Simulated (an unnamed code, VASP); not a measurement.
# Cross-check of KCdF3 (Pm-3m) between VASP and the unnamed code

Wanted: the spread between two codes on one cell, functional and k mesh. The cell is taken from a series of runs on this material, whose earlier steps may have relaxed, scaled, displaced or heated it; both programs get it as it stands.

Calculated with the unnamed code; plane waves, with VASP 6.6.1 beside it; HSE06.

## Step 1: The starting structure

The structure is cubic, space group Pm-3m (No. 221). Conventional cell: a = 4.385 Å, b = 4.385 Å, c = 4.385 Å, α = 90.00°, β = 90.00°, γ = 90.00°. K has 12 F at 3.10 Å nearest. Nearest to Cd lie 6 F at 2.19 Å. Nearest to F lie 2 Cd at 2.19 Å and 4 K at 3.10 Å. Farther neighbours and most contacts between anions are not listed.

As a file:

```cif
data_structure
_symmetry_space_group_name_H-M 'P 1'
_symmetry_Int_Tables_number 1
_cell_length_a 4.3849
_cell_length_b 4.3849
_cell_length_c 4.3849
_cell_angle_alpha 90.000
_cell_angle_beta 90.000
_cell_angle_gamma 90.000
_cell_volume 84.31
loop_
_atom_site_label
_atom_site_type_symbol
_atom_site_fract_x
_atom_site_fract_y
_atom_site_fract_z
_atom_site_occupancy
K1 K 0.00000 0.00000 0.00000 1
Cd2 Cd 0.50000 0.50000 0.50000 1
F3 F 0.00000 0.50000 0.50000 1
F4 F 0.50000 0.00000 0.50000 1
F5 F 0.50000 0.50000 0.00000 1
```

## Step 2: VASP: single point, HSE06

A single point takes one fixed geometry, so differences don't come from the geometry; what else differs is listed under the comparison.

Lines of VASP's logs that name or quote its potential files are left out.

The run reads the wave functions of an earlier VASP run, which isn't shown here.

The input, INCAR:

```
SYSTEM = KCdF3
PREC = Accurate
ENCUT = 520
EDIFF = 1E-06
NELM = 100
ISMEAR = -1
SIGMA = 0.01
LREAL = .FALSE.
ALGO = Normal
LHFCALC = .TRUE.
AEXX = 0.25
GGA = PE
HFSCREEN = 0.208
LASPH = .TRUE.
NBANDS = 27
PRECFOCK = Fast
LORBIT = 11
LWAVE = .FALSE.
LCHARG = .FALSE.
KPAR = 8
ISIF = 2
```

The input, POSCAR:

```
KCdF3
1.0
    4.3848825886      0.0000000000      0.0000000000
    0.0000000000      4.3848825886      0.0000000000
    0.0000000000      0.0000000000      4.3848825886
K Cd F
1 1 3
Direct
    0.0000000000      0.0000000000      0.0000000000
    0.5000000000      0.5000000000      0.5000000000
    0.0000000000      0.5000000000      0.5000000000
    0.5000000000      0.0000000000      0.5000000000
    0.5000000000      0.5000000000      0.0000000000
```

The input, KPOINTS:

```
Automatic mesh
0
Gamma
4 4 4
0 0 0
```

Potentials, in the order of the species: K_sv, Cd and F (PBE family, release 64).

On the command line:

```
$ mpirun -np 8 vasp_std
```

Numbers of over 12 decimals in the logs are rounded to 6 here.

The program printed:

```text
[banner, memory and clock lines left out]
running    8 mpi-ranks, on    1 nodes
 distrk:  each k-point on    1 cores,    8 groups
 distr:  one band on    1 cores,    1 groups

 POSCAR found type information on POSCAR K CdF
 POSCAR found :  3 types and       5 ions
|                                                                             |
|           W    W    AA    RRRRR   N    N  II  N    N   GGGG   !!!           |
|           W    W   A  A   R    R  NN   N  II  NN   N  G    G  !!!           |
|           W    W  A    A  R    R  N N  N  II  N N  N  G       !!!           |
|           W WW W  AAAAAA  RRRRR   N  N N  II  N  N N  G  GGG   !            |
|           WW  WW  A    A  R   R   N   NN  II  N   NN  G    G                |
|           W    W  A    A  R    R  N    N  II  N    N   GGGG   !!!           |
|                                                                             |
|     For optimal performance we recommend to set                             |
|       NCORE = 2 up to number-of-cores-per-socket                            |
|     NCORE specifies how many cores store one orbital (NPAR=cpu/NCORE).      |
|     This setting can greatly improve the performance of VASP for DFT.       |
|     The default, NCORE=1 might be grossly inefficient on modern             |
|     multi-core architectures or massively parallel machines. Do your        |
|     Unfortunately you need to use the default for GW and RPA                |
|     calculations (for HF NCORE is supported but not extensively tested      |
|     yet).                                                                   |
|                                                                             |

 LDA part: xc-table for (Slater+PW92), standard interpolation
 found WAVECAR, reading the header
 POSCAR, INCAR and KPOINTS ok, starting setup
 FFT: planning ... GRIDC
 FFT: planning ... GRID_SOFT
 FFT: planning ... GRID
 reading WAVECAR
 the WAVECAR file was read successfully
 initial charge from wavefunction
 entering main loop
       N       E                     dE             d eps       ncg     rms          rms(c)
DAV:   1    -0.244597575314E+02   -0.24460E+02   -0.89470E-01   568   0.735E+00    0.161E+00
DAV:   2    -0.244540425923E+02    0.57149E-02   -0.55995E-02   597   0.172E+00    0.106E+00
DAV:   3    -0.244504947321E+02    0.35479E-02   -0.15291E-02   632   0.854E-01    0.627E-01
DAV:   4    -0.244499979092E+02    0.49682E-03   -0.90681E-04   633   0.326E-01    0.372E-01
DAV:   5    -0.244497085599E+02    0.28935E-03   -0.31869E-04   721   0.190E-01    0.219E-01
DAV:   6    -0.244496295450E+02    0.79015E-04   -0.53324E-05   633   0.672E-02    0.130E-01
DAV:   7    -0.244495996782E+02    0.29867E-04   -0.11307E-05   694   0.328E-02    0.779E-02
DAV:   8    -0.244495902435E+02    0.94348E-05   -0.61462E-06   673   0.211E-02    0.471E-02
DAV:   9    -0.244495872548E+02    0.29887E-05   -0.17887E-06   502   0.126E-02    0.289E-02
DAV:  10    -0.244495862252E+02    0.10296E-05   -0.80343E-07   489   0.883E-03    0.175E-02
DAV:  11    -0.244495859944E+02    0.23079E-06   -0.30518E-07   481   0.529E-03
   1 F= -.24449586E+02 E0= -.24449586E+02  d E =-.229431E-10
```

Parts of OUTCAR (step 2):

```text
ion  position               nearest neighbor table
   1  0.000  0.000  0.000-   2 3.80   2 3.80   2 3.80   2 3.80   2 3.80   2 3.80   2 3.80   2 3.80

  LATTYP: Found a simple cubic cell.
 ALAT       =     4.3848825886

 Subroutine GETGRP returns: Found 48 space group operations
 (whereof 48 operations were pure point group operations)

The static configuration has the point symmetry O_h .

 Found     10 irreducible k-points:

   k-points           NKPTS =     10   k-points in BZ     NKDIM =     64   number of bands    NBANDS=     27

   dimension x,y,z NGX =    36 NGY =   36 NGZ =   36
   dimension x,y,z NGXF=    72 NGYF=   72 NGZF=   72

   ENCUT  =  520.0 eV  38.22 Ry    6.18 a.u.   8.15  8.15  8.15*2*pi/ulx,y,z

   NELECT =      42.0000    total number of electrons

 k-points in reciprocal lattice and weights: Automatic mesh
   0.00000000  0.00000000  0.00000000       0.016
   0.25000000  0.00000000  0.00000000       0.094
   0.50000000  0.00000000  0.00000000       0.047
   0.25000000  0.25000000  0.00000000       0.188
   0.50000000  0.25000000  0.00000000       0.188
   0.50000000  0.50000000  0.00000000       0.047
   0.25000000  0.25000000  0.25000000       0.125
   0.50000000  0.25000000  0.25000000       0.188
   0.50000000  0.50000000  0.25000000       0.094
   0.50000000  0.50000000  0.50000000       0.016

  exchange ACFDT corr.  =         0.00000000  see jH, gK, PRB 81, 115126

 average (electrostatic) potential at core
       1 -31.8018       2 -33.3039       3 -71.2986       4 -71.2986       5 -71.2986

 E-fermi :  -2.6507

 k-point     1 :       0.0000    0.0000    0.0000
  band No.  band energies     occupation
    ...
     17      -4.9568      2.00000
     18      -4.9568      2.00000
     19      -4.8229      2.00000
     20      -4.8229      2.00000
     21      -4.8229      2.00000
     22       2.1977      0.00000
     23       7.3303      0.00000
     24       7.3303      0.00000
     25       7.8926      0.00000
     26       9.6270      0.00000
    ...

 k-point     2 :       0.2500    0.0000    0.0000
  band No.  band energies     occupation
    ...
     17      -4.9249      2.00000
     18      -4.9249      2.00000
     19      -4.8008      2.00000
     20      -4.8008      2.00000
     21      -4.7969      2.00000
     22       3.1608      0.00000
     23       7.1651      0.00000
     24       7.6976      0.00000
     25       8.4566      0.00000
     26       9.4517      0.00000
    ...

 k-point     3 :       0.5000    0.0000    0.0000
  band No.  band energies     occupation
    ...
     17      -4.9168      2.00000
     18      -4.9168      2.00000
     19      -4.7478      2.00000
     20      -4.7478      2.00000
     21      -4.5760      2.00000
     22       4.8207      0.00000
     23       5.9725      0.00000
     24       8.1032      0.00000
     25       9.3112      0.00000
     26       9.3112      0.00000
    ...

  Total        0.9882057      0.9882057      0.9882057      0.0000000     -0.0000000      0.0000000
  in kB       18.7795000     18.7795000     18.7795000      0.0000000     -0.0000000      0.0000000
  external PRESSURE =      18.7795000 kB  Pullay stress =       0.0000000 kB

  energy-cutoff  :      520.00
  volume of cell :       84.31
      direct lattice vectors                 reciprocal lattice vectors
     4.384882589  0.000000000  0.000000000     0.228056277  0.000000000  0.000000000
     0.000000000  4.384882589  0.000000000     0.000000000  0.228056277  0.000000000
     0.000000000  0.000000000  4.384882589     0.000000000  0.000000000  0.228056277

 POSITION                                       TOTAL-FORCE (eV/Angst)
 -----------------------------------------------------------------------------------
      0.00000      0.00000      0.00000         0.000000      0.000000      0.000000
      2.19244      2.19244      2.19244         0.000000      0.000000      0.000000
      0.00000      2.19244      2.19244         0.000000      0.000000      0.000000
      2.19244      0.00000      2.19244         0.000000      0.000000      0.000000
      2.19244      2.19244      0.00000         0.000000      0.000000      0.000000
 -----------------------------------------------------------------------------------
    total drift:                               -0.000003     -0.000002     -0.000002

  FREE ENERGIE OF THE ION-ELECTRON SYSTEM (eV)
  ---------------------------------------------------
  free  energy   TOTEN  =       -24.4495859944 eV

  energy  without entropy=      -24.4495859944  energy(sigma->0) =      -24.44958599

 total charge
# of ion       s       p       d       tot
------------------------------------------
    1        1.951   5.621   0.009   7.581
    2        0.237   0.234   9.745  10.216
    3        1.742   4.387   0.000   6.129
    4        1.742   4.387   0.000   6.129
    5        1.742   4.387   0.000   6.129
--------------------------------------------------
tot          7.413  19.016   9.754  36.183

[... 3 further parts left out ...]
```

The run ends at a pressure of 1.88 GPa.

(Part 1 of 2 ends here.)

[Lines on the potential files, build, host, timing and source positions are cut from VASP's logs without a mark.]

[Logs are printed without paths, hosts, clocks, repeated set-up lines and the standing remarks that a program may print on its own settings, such as how far it seeks lower states.]

[Hosts, paths, dates, database ids (printed as entryN), source tags and the programs' standing remarks are cut or masked in the printed files.]

[VASP runs that did not converge can be left out without a line of their own.]
